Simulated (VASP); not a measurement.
# MnAu (Pm-3m) in VASP: notebook

The runs below take MnAu through single point, with PBEsol.

Program: VASP 6.6.1. These are calculated values, not measurements. Logs are shortened: lines on timing, memory, paths and dates and some standing lists are left out, and cuts for length are marked.

### 1 The cell of the first run

It takes space group Pm-3m (No. 221, cubic). Conventional cell: a = 3.208 Å, b = 3.208 Å, c = 3.208 Å, α = 90.00°, β = 90.00°, γ = 90.00°. Within 3.7 Å of Mn (site symmetry m-3m) lie 8 Au at 2.78 Å and 6 Mn at 3.21 Å. Within 3.7 Å of Au (site symmetry m-3m) lie 8 Mn at 2.78 Å and 6 Au at 3.21 Å.

### 2 Single point, PBEsol, collinear spin, zero start

INCAR reads:

```
  PREC = Accurate
  ENCUT = 500
  EDIFF = 1E-6
  ISMEAR = -1
  SIGMA = 0.1
  LREAL = False
  LASPH = True
  NELM = 200
  ALGO = Normal
  ISIF = 2
  LWAVE = False
  LCHARG = False
  ISPIN = 2
  MAGMOM = 0 0
  LORBIT = 11
  NUPDOWN = 0.0
  LMAXMIX = 4
  GGA = PS
  NBANDS = 23
  GGA_COMPAT = False
```

KPOINTS reads:

```
Automatic mesh
0
Gamma
  9 9 9
```

POSCAR reads:

```
MnAu
1.0
    3.2077580000      0.0000000000      0.0000000000
    0.0000000000      3.2077580000      0.0000000000
    0.0000000000      0.0000000000      3.2077580000
Mn Au
1 1
Direct
    0.5000000000      0.5000000000      0.5000000000
    0.0000000000      0.0000000000      0.0000000000
```

Potentials or basis: VASP PAW PBE potentials, release 64 (Mn_pv, Au).

Launch:

```sh
cat potpaw_PBE.64/Mn_pv/POTCAR potpaw_PBE.64/Au/POTCAR > POTCAR
mpirun -np 1 vasp_std > vasp.out
```

OUTCAR:

```text
PREC = Accurate
   ENCUT = 500
   EDIFF = 1E-6
   ISMEAR = -1
   LREAL = False
   LASPH = True
   NELM = 200
   ISIF = 2
   ISPIN = 2
   LORBIT = 11
   NUPDOWN = 0.0
   GGA = PS

 ion  position               nearest neighbor table
   1  0.500  0.500  0.500-   2 2.78   2 2.78   2 2.78   2 2.78   2 2.78   2 2.78   2 2.78   2 2.78

   2  0.000  0.000  0.000-   1 2.78   1 2.78   1 2.78   1 2.78   1 2.78   1 2.78   1 2.78   1 2.78

  LATTYP: Found a simple cubic cell.
 ALAT       =     3.2077580000

  Lattice vectors:

 A1 = (   3.2077580000,   0.0000000000,   0.0000000000)
 A2 = (   0.0000000000,   3.2077580000,   0.0000000000)
 A3 = (   0.0000000000,   0.0000000000,   3.2077580000)

Analysis of symmetry for initial positions (statically):
=====================================================================
 Subroutine PRICEL returns:
 Original cell was already a primitive cell.

 Routine SETGRP: Setting up the symmetry group for a
 simple cubic supercell.

 Subroutine GETGRP returns: Found 48 space group operations
 (whereof 48 operations were pure point group operations)
 out of a pool of 48 trial point group operations.

The static configuration has the point symmetry O_h .

Analysis of symmetry for dynamics (positions and initial velocities):
=====================================================================
 Subroutine PRICEL returns:
 Original cell was already a primitive cell.

 Routine SETGRP: Setting up the symmetry group for a
 simple cubic supercell.

 Subroutine GETGRP returns: Found 48 space group operations
 (whereof 48 operations were pure point group operations)
 out of a pool of 48 trial point group operations.

The dynamic configuration has the point symmetry O_h .

Analysis of structural, dynamic, and magnetic symmetry:
=====================================================================
 Subroutine PRICEL returns:
 Original cell was already a primitive cell.

 Routine SETGRP: Setting up the symmetry group for a
 simple cubic supercell.

 Subroutine GETGRP returns: Found 48 space group operations
 (whereof 48 operations were pure point group operations)
 out of a pool of 48 trial point group operations.

The overall configuration has the point symmetry O_h .

 Subroutine INISYM returns: Found 48 space group operations
 (whereof 48 operations are pure point group operations),
 and found     1 'primitive' translations

----------------------------------------------------------------------------------------

                                     Primitive cell

  volume of cell :      33.0069

  direct lattice vectors                    reciprocal lattice vectors
     3.207758000  0.000000000  0.000000000     0.311744215  0.000000000  0.000000000
     0.000000000  3.207758000  0.000000000     0.000000000  0.311744215  0.000000000
     0.000000000  0.000000000  3.207758000     0.000000000  0.000000000  0.311744215

  length of vectors
     3.207758000  3.207758000  3.207758000     0.311744215  0.311744215  0.311744215

  position of ions in fractional coordinates (direct lattice)
     0.500000000  0.500000000  0.500000000
     0.000000000  0.000000000  0.000000000

  ion indices of the primitive-cell ions
   primitive index   ion index
                 1           1
                 2           2

----------------------------------------------------------------------------------------

 KPOINTS: Automatic mesh

Automatic generation of k-mesh.
 Grid dimensions read from file:
 generate k-points for:    9    9    9

 Generating k-lattice:

  Cartesian coordinates                     Fractional coordinates (reciprocal lattice)
     0.034638246  0.000000000  0.000000000     0.111111111  0.000000000  0.000000000
     0.000000000  0.034638246  0.000000000     0.000000000  0.111111111  0.000000000
     0.000000000  0.000000000  0.034638246     0.000000000  0.000000000  0.111111111

  Length of vectors
     0.034638246  0.034638246  0.034638246

  Shift w.r.t. Gamma in fractional coordinates (k-lattice)
     0.000000000  0.000000000  0.000000000

 Subroutine IBZKPT returns following result:
 ===========================================

 Found     35 irreducible k-points:

 Following reciprocal coordinates:
            Coordinates               Weight
  0.000000  0.000000  0.000000      1.000000
  0.111111  0.000000  0.000000      6.000000
  0.222222  0.000000  0.000000      6.000000
  0.333333  0.000000  0.000000      6.000000
  0.444444  0.000000  0.000000      6.000000
  0.111111  0.111111  0.000000     12.000000
[... 16 lines left out ...]
  0.333333  0.333333  0.111111     24.000000
  0.444444  0.333333  0.111111     48.000000
 [... further k-points ...]
   k-points           NKPTS =     35   k-points in BZ     NKDIM =     35   number of bands    NBANDS=     23
   number of dos      NEDOS =    301   number of ions     NIONS =      2
   total plane-waves  NPLWV =  13824
   dimension x,y,z NGX =    24 NGY =   24 NGZ =   24
   dimension x,y,z NGXF=    48 NGYF=   48 NGZF=   48
   ions per type =               1   1
   NGX,Y,Z   is equivalent  to a cutoff of  12.44, 12.44, 12.44 a.u.
   NGXF,Y,Z  is equivalent  to a cutoff of  24.88, 24.88, 24.88 a.u.
 SYSTEM =  unknown system
   PREC   = accura    normal or accurate (medium, high low for compatibility)
   ISTART =      0    job   : 0-new  1-cont  2-samecut
   ICHARG =      2    charge: 1-file 2-atom 10-const
   ISPIN  =      2    spin polarized calculation?
   LNONCOLLINEAR =      F non collinear calculations
   LSORBIT =      F    spin-orbit coupling
   LASPH  =      T    aspherical Exc in radial PAW
   ENCUT  =  500.0 eV  36.75 Ry    6.06 a.u.   5.85  5.85  5.85*2*pi/ulx,y,z
   NELM   =    200;   NELMIN=  2; NELMDL= -5     # of ELM steps
   EDIFF  = 0.1E-05   stopping-criterion for ELM
   LREAL  =      F    real-space projection
   EDIFFG = 0.1E-04   stopping-criterion for IOM
   NSW    =      0    number of steps for IOM
   IBRION =     -1    ionic relax: 0-MD 1-quasi-New 2-CG
   NFREE  =      0    steps in history (QN), initial steepest desc. (CG)
   ISIF   =      2    stress and relaxation
   ISYM   =      2    0-nonsym 1-usesym 2-fastsym
   POTIM  = 0.5000    time-step for ionic-motion
   TEBEG  =    0.0;   TEEND  =   0.0 temperature during run
   PSTRESS=    0.0 pullay stress
   NELECT =      24.0000    total number of electrons
   NUPDOWN=       0.0000    fix difference up-down
   EMIN   =  10.00;   EMAX   =-10.00  energy-range for DOS
   EFERMI =   0.00;   METHOD = LEGACY
   ISMEAR =    -1;   SIGMA  =   0.10  broadening in eV -4-tet -1-fermi 0-gaus
   EFERMI_NEDOS =   21; number of points for ismear=-14 and -15
   IALGO  =     38    algorithm
   IMIX   =      4    mixing-type and parameters
     AMIX     =   0.40;   BMIX     =  1.00
     AMIX_MAG =   1.60;   BMIX_MAG =  1.00
  volume/ion in A,a.u.               =      16.50       111.37
  Fermi-wavevector in a.u.,A,eV,Ry     =   1.472121  2.781906 29.485752  2.167142
  Thomas-Fermi vector in A             =   2.587174
   LORBIT       =     11    0 simple, 1 ext, 2 COOP (PROOUT), +10 PAW based schemes
   GGA     = PS    functional components
   LHFCALC =     F    Hartree Fock is set to
   AEXX    =    0.0000 exact exchange contribution
   IVDW    =     0    specifies the selected vdW correction
   LEPSILON=     F    determine dielectric tensor
   LRPA    =     F    only Hartree local field effects (RPA)
 spin polarized calculation
  energy-cutoff  :      500.00
  volume of cell :       33.01
 maximum number of plane-waves:       861
 NGX is ok and might be reduce to    24
   NGX = 11   NGY = 11   NGZ = 11

 number of electron      24.0000039 magnetization      -0.0000000

 number of electron      24.0000039 magnetization       0.0000000

 Free energy of the ion-electron system (eV)
  ---------------------------------------------------
  ext. energy  EPLUGINS =         0.00000000
  ---------------------------------------------------
  free energy    TOTEN  =       -11.95879432 eV

  energy without entropy =      -11.79478350  energy(sigma->0) =      -11.87678891

 E-fermi :   7.4970     XC(G=0): -12.4271

 val. band max:        7.4916445133   @ k =   0.2222   0.2222   0.2222
 cond. band min:       7.4984528743   @ k =   0.4444   0.3333   0.2222
 fundamental gap:      0.0068083610
 Fermi energy:         7.4970230154

 spin component 1

 k-point     1 :       0.0000    0.0000    0.0000
  band No.  band energies     occupation
      1     -40.1173      1.00000
      2     -40.1173      1.00000
      3     -40.1173      1.00000
      4      -0.8481      1.00000
      5       2.0445      1.00000
      6       2.0445      1.00000
[... 15 lines left out ...]
     22      25.9334      0.00000
     23      25.9334      0.00000
[... 575 lines left out ...]
      1     -40.1403      1.00000
      2     -40.1342      1.00000
      3     -40.1170      1.00000
      4       1.9593      1.00000
      5       2.2756      1.00000
      6       3.0987      1.00000
[... 15 lines left out ...]
     22      28.0151      0.00000
     23      28.4345      0.00000

 [... further k-points ...]

 spin component 2

 k-point     1 :       0.0000    0.0000    0.0000
  band No.  band energies     occupation
      1     -40.1172      1.00000
      2     -40.1172      1.00000
      3     -40.1172      1.00000
      4      -0.8481      1.00000
      5       2.0445      1.00000
      6       2.0445      1.00000
[... 15 lines left out ...]
     22      25.9334      0.00000
     23      25.9334      0.00000
[... 575 lines left out ...]
      1     -40.1403      1.00000
      2     -40.1342      1.00000
      3     -40.1170      1.00000
      4       1.9593      1.00000
      5       2.2756      1.00000
      6       3.0987      1.00000
[... 15 lines left out ...]
     22      28.0151      0.00000
     23      28.4345      0.00000

 [... further k-points ...]
[... 5 lines left out ...]
  --------------------------------------------------------------------------------------
  -------------------------------------------------------------------------------------
  Total       -4.9401213     -4.9401213     -4.9401213     -0.0000000     -0.0000000      0.0000000
  in kB     -239.7968095   -239.7968095   -239.7968095     -0.0000000     -0.0000000      0.0000000
  external PRESSURE =    -239.7968095 kB  Pullay stress =       0.0000000 kB

 VOLUME and BASIS-vectors are now :
 -----------------------------------------------------------------------------
  energy-cutoff  :      500.00
  volume of cell :       33.01
      direct lattice vectors                 reciprocal lattice vectors
     3.207758000  0.000000000  0.000000000     0.311744215  0.000000000  0.000000000
     0.000000000  3.207758000  0.000000000     0.000000000  0.311744215  0.000000000
     0.000000000  0.000000000  3.207758000     0.000000000  0.000000000  0.311744215

 POSITION                                       TOTAL-FORCE (eV/Angst)
 -----------------------------------------------------------------------------------
      1.60388      1.60388      1.60388         0.000000      0.000000      0.000000
      0.00000      0.00000      0.00000         0.000000      0.000000      0.000000
 -----------------------------------------------------------------------------------
    total drift:                                0.000000      0.000000     -0.000000

  FREE ENERGIE OF THE ION-ELECTRON SYSTEM (eV)
  ---------------------------------------------------
  free  energy   TOTEN  =       -11.9587943209 eV

  energy  without entropy=      -11.7947834986  energy(sigma->0) =      -11.87678891

 total charge

# of ion       s       p       d       tot
------------------------------------------
    1        0.252   6.188   5.002  11.442
    2        0.643   0.397   8.602   9.642
--------------------------------------------------
tot          0.895   6.585  13.604  21.084

 magnetization (x)

# of ion       s       p       d       tot
------------------------------------------
    1        0.000   0.000  -0.000  -0.000
    2        0.000   0.000   0.000   0.000
--------------------------------------------------
tot          0.000   0.000  -0.000   0.000
```

Run time: 18 s. Hardware: 1 thread of Intel Xeon 6975P-C, shared host; peak memory 0.17 GiB.

Results:

```
Free energy                                           : -11.9588 eV
Pressure                                              : -24.0 GPa
Net moment                                            : 0.00 μB per cell
Valence electrons inside the program's atomic spheres : Mn 11.44; Au 9.64
```

Caveat: the PAW data sets were made with another functional, which shifts forces and pressure a little; spin-orbit coupling is left out, which moves the levels of the heavy elements; the total moment is fixed, so each spin has its own Fermi level.

### 3 Single point, PBEsol, collinear spin, ferrimagnetic start

INCAR reads:

```
PREC     = Accurate       # precision mode
ENCUT    = 500            # plane-wave cutoff, eV
EDIFF    = 1E-6           # SCF threshold, eV
ISMEAR   = -1             # smearing method
SIGMA    = 0.1            # smearing width, eV
LREAL    = F              # projectors in reciprocal space
LASPH    = T              # aspherical terms in the spheres
NELM     = 200            # most SCF steps
ALGO     = Normal         # electronic algorithm
ISIF     = 2              # what is computed and relaxed
LWAVE    = F              # write WAVECAR
LCHARG   = F              # write CHGCAR
ISPIN    = 2              # spin polarisation
MAGMOM   = 0.96 -0.04     # initial moments
LORBIT   = 11             # projections on sites
NUPDOWN  = 0.8            # fixed moment
LMAXMIX  = 4              # l up to which the mixer works
GGA      = PS             # functional
NBANDS   = 23             # bands
GGA_COMPAT= F
```

KPOINTS is that of step 2.

POSCAR is that of step 2.

Potentials or basis: VASP PAW PBE potentials, release 64 (Mn_pv, Au).

Launch:

```sh
cat potpaw_PBE.64/Mn_pv/POTCAR potpaw_PBE.64/Au/POTCAR > POTCAR
mpirun -np 1 vasp_std > vasp.out
```

It took 21 s on 1 thread of Intel Xeon 6975P-C, shared host; peak memory 0.18 GiB.

The run converged. Its results:

```
Free energy                                           : -12.0362 eV
Pressure                                              : -23.0 GPa
Net moment                                            : 0.80 μB per cell
Site moments                                          : Mn +0.87; Au -0.05 μB
Valence electrons inside the program's atomic spheres : Mn 11.44; Au 9.64
```

Caveat: the PAW data sets were made with another functional, which shifts forces and pressure a little; spin-orbit coupling is left out, which moves the levels of the heavy elements; the total moment is fixed, so each spin has its own Fermi level.

### 4 Single point, PBEsol, collinear spin, ferrimagnetic start

INCAR reads:

```
ALGO     = Normal         # electronic algorithm
EDIFF    = 1E-6           # SCF threshold, eV
ENCUT    = 500            # plane-wave cutoff, eV
GGA      = PS             # functional
GGA_COMPAT= F            
ISIF     = 2              # what is computed and relaxed
ISMEAR   = -1             # smearing method
ISPIN    = 2              # spin polarisation
LASPH    = T              # aspherical terms in the spheres
LCHARG   = F              # write CHGCAR
LMAXMIX  = 4              # l up to which the mixer works
LORBIT   = 11             # projections on sites
LREAL    = F              # projectors in reciprocal space
LWAVE    = F              # write WAVECAR
MAGMOM   = 1.9 -0.07      # initial moments
NBANDS   = 23             # bands
NELM     = 200            # most SCF steps
NUPDOWN  = 1.6            # fixed moment
PREC     = Accurate       # precision mode
SIGMA    = 0.1            # smearing width, eV
```

KPOINTS reads:

```
k-points
0
Gamma
  9 9 9
```

POSCAR is that of step 3.

Launch:

```sh
cat potpaw_PBE.64/Mn_pv/POTCAR potpaw_PBE.64/Au/POTCAR > POTCAR
mpirun -np 1 vasp_std > vasp.out
```

Run time: 26 s. Hardware: 1 thread of Intel Xeon 6975P-C, shared host; peak memory 0.18 GiB.

Results (log left out):

* Free energy: -12.2753 eV
* Pressure: -20.5 GPa
* Net moment: 1.60 μB per cell
* Site moments: Mn +1.72; Au -0.09 μB
* Valence electrons inside the program's atomic spheres: Mn 11.44; Au 9.65

Caveat: the PAW data sets were made with another functional, which shifts forces and pressure a little; spin-orbit coupling is left out, which moves the levels of the heavy elements; the total moment is fixed, so each spin has its own Fermi level.

### 5 Single point, PBEsol, collinear spin, ferrimagnetic start

INCAR reads:

```
  ALGO = Normal
  EDIFF = 1E-6
  ENCUT = 500
  GGA = PS
  GGA_COMPAT = F
  ISIF = 2
  ISMEAR = -1
  ISPIN = 2
  LASPH = T
  LCHARG = T
  LELF = T
  LMAXMIX = 4
  LORBIT = 11
  LREAL = F
  LVHAR = T
  LWAVE = F
  MAGMOM = 2.8 -0.08
  NBANDS = 23
  NELM = 200
  NUPDOWN = 2.4
  PREC = Accurate
  SIGMA = 0.1
```

KPOINTS is that of step 4.

POSCAR is that of step 4.

Launch:

```sh
cat potpaw_PBE.64/Mn_pv/POTCAR potpaw_PBE.64/Au/POTCAR > POTCAR
mpirun -np 1 vasp_std > vasp.out
```

Wall time 27 s (1 thread of Intel Xeon 6975P-C, shared host); peak memory 0.17 GiB.

It converged, with:

```
Free energy                                           : -12.6675 eV
Pressure                                              : -16.9 GPa
Net moment                                            : 2.40 μB per cell
Site moments                                          : Mn +2.53; Au -0.11 μB
Valence electrons inside the program's atomic spheres : Mn 11.44; Au 9.67
```

Caveat: the PAW data sets were made with another functional, which shifts forces and pressure a little; spin-orbit coupling is left out, which moves the levels of the heavy elements; the total moment is fixed, so each spin has its own Fermi level.

### 6 Single point, PBEsol, collinear spin, ferrimagnetic start

INCAR reads:

```
SYSTEM = MnAu
ALGO = Normal
EDIFF = 1E-6
ENCUT = 500
GGA = PS
GGA_COMPAT = .False.
ISIF = 2
ISMEAR = -1
ISPIN = 2
LASPH = .True.
LCHARG = .False.
LMAXMIX = 4
LORBIT = 11
LREAL = .False.
LWAVE = .False.
MAGMOM = 3.61 -0.03
NBANDS = 23
NELM = 200
NUPDOWN = 3.2
PREC = Accurate
SIGMA = 0.1
```

KPOINTS reads:

```
k-points
0
Gamma
  9 9 9
  0 0 0
```

POSCAR is that of step 5.

Potentials or basis: VASP PAW PBE potentials, release 64 (Mn_pv, Au).

Launch:

```sh
cat potpaw_PBE.64/Mn_pv/POTCAR potpaw_PBE.64/Au/POTCAR > POTCAR
mpirun -np 1 vasp_std > vasp.out
```

Run time: 23 s. Hardware: 1 thread of Intel Xeon 6975P-C, shared host; peak memory 0.18 GiB.

The run converged. Its results:

| Quantity | Value |
| --- | --- |
| Free energy | -13.1449 eV |
| Pressure | -12.1 GPa |
| Net moment | 3.20 μB per cell |
| Site moments | Mn +3.26; Au -0.07 μB |
| Valence electrons inside the program's atomic spheres | Mn 11.43; Au 9.69 |

Caveat: the PAW data sets were made with another functional, which shifts forces and pressure a little; spin-orbit coupling is left out, which moves the levels of the heavy elements; the total moment is fixed, so each spin has its own Fermi level.

### 7 The runs side by side

| spin | fixed moment (μB) | pressure (GPa) | moment (μB) |
| --- | --- | --- | --- |
| collinear, zero start | 0.0 | -24.0 | 0.00 |
| collinear, ferrimagnetic start | 0.8 | -23.0 | 0.80 |
| collinear, ferrimagnetic start | 1.6 | -20.5 | 1.60 |
| collinear, ferrimagnetic start | 2.4 | -16.9 | 2.40 |
| collinear, ferrimagnetic start | 3.2 | -12.1 | 3.20 |

Alike in all rows: task single point; level PBEsol; potentials or basis VASP PAW PBE potentials, release 64 (Mn_pv, Au); cell as given; k mesh 9 × 9 × 9; cutoff (eV) 500; smearing fermi-dirac 0.1 eV.

Caveats: the PAW data sets were made with another functional, which shifts forces and pressure a little; spin-orbit coupling is left out, which moves the levels of the heavy elements; the total moment is fixed, so each spin has its own Fermi level.

Total energies depend on the potentials used, so only differences within one code and one set of settings carry meaning.
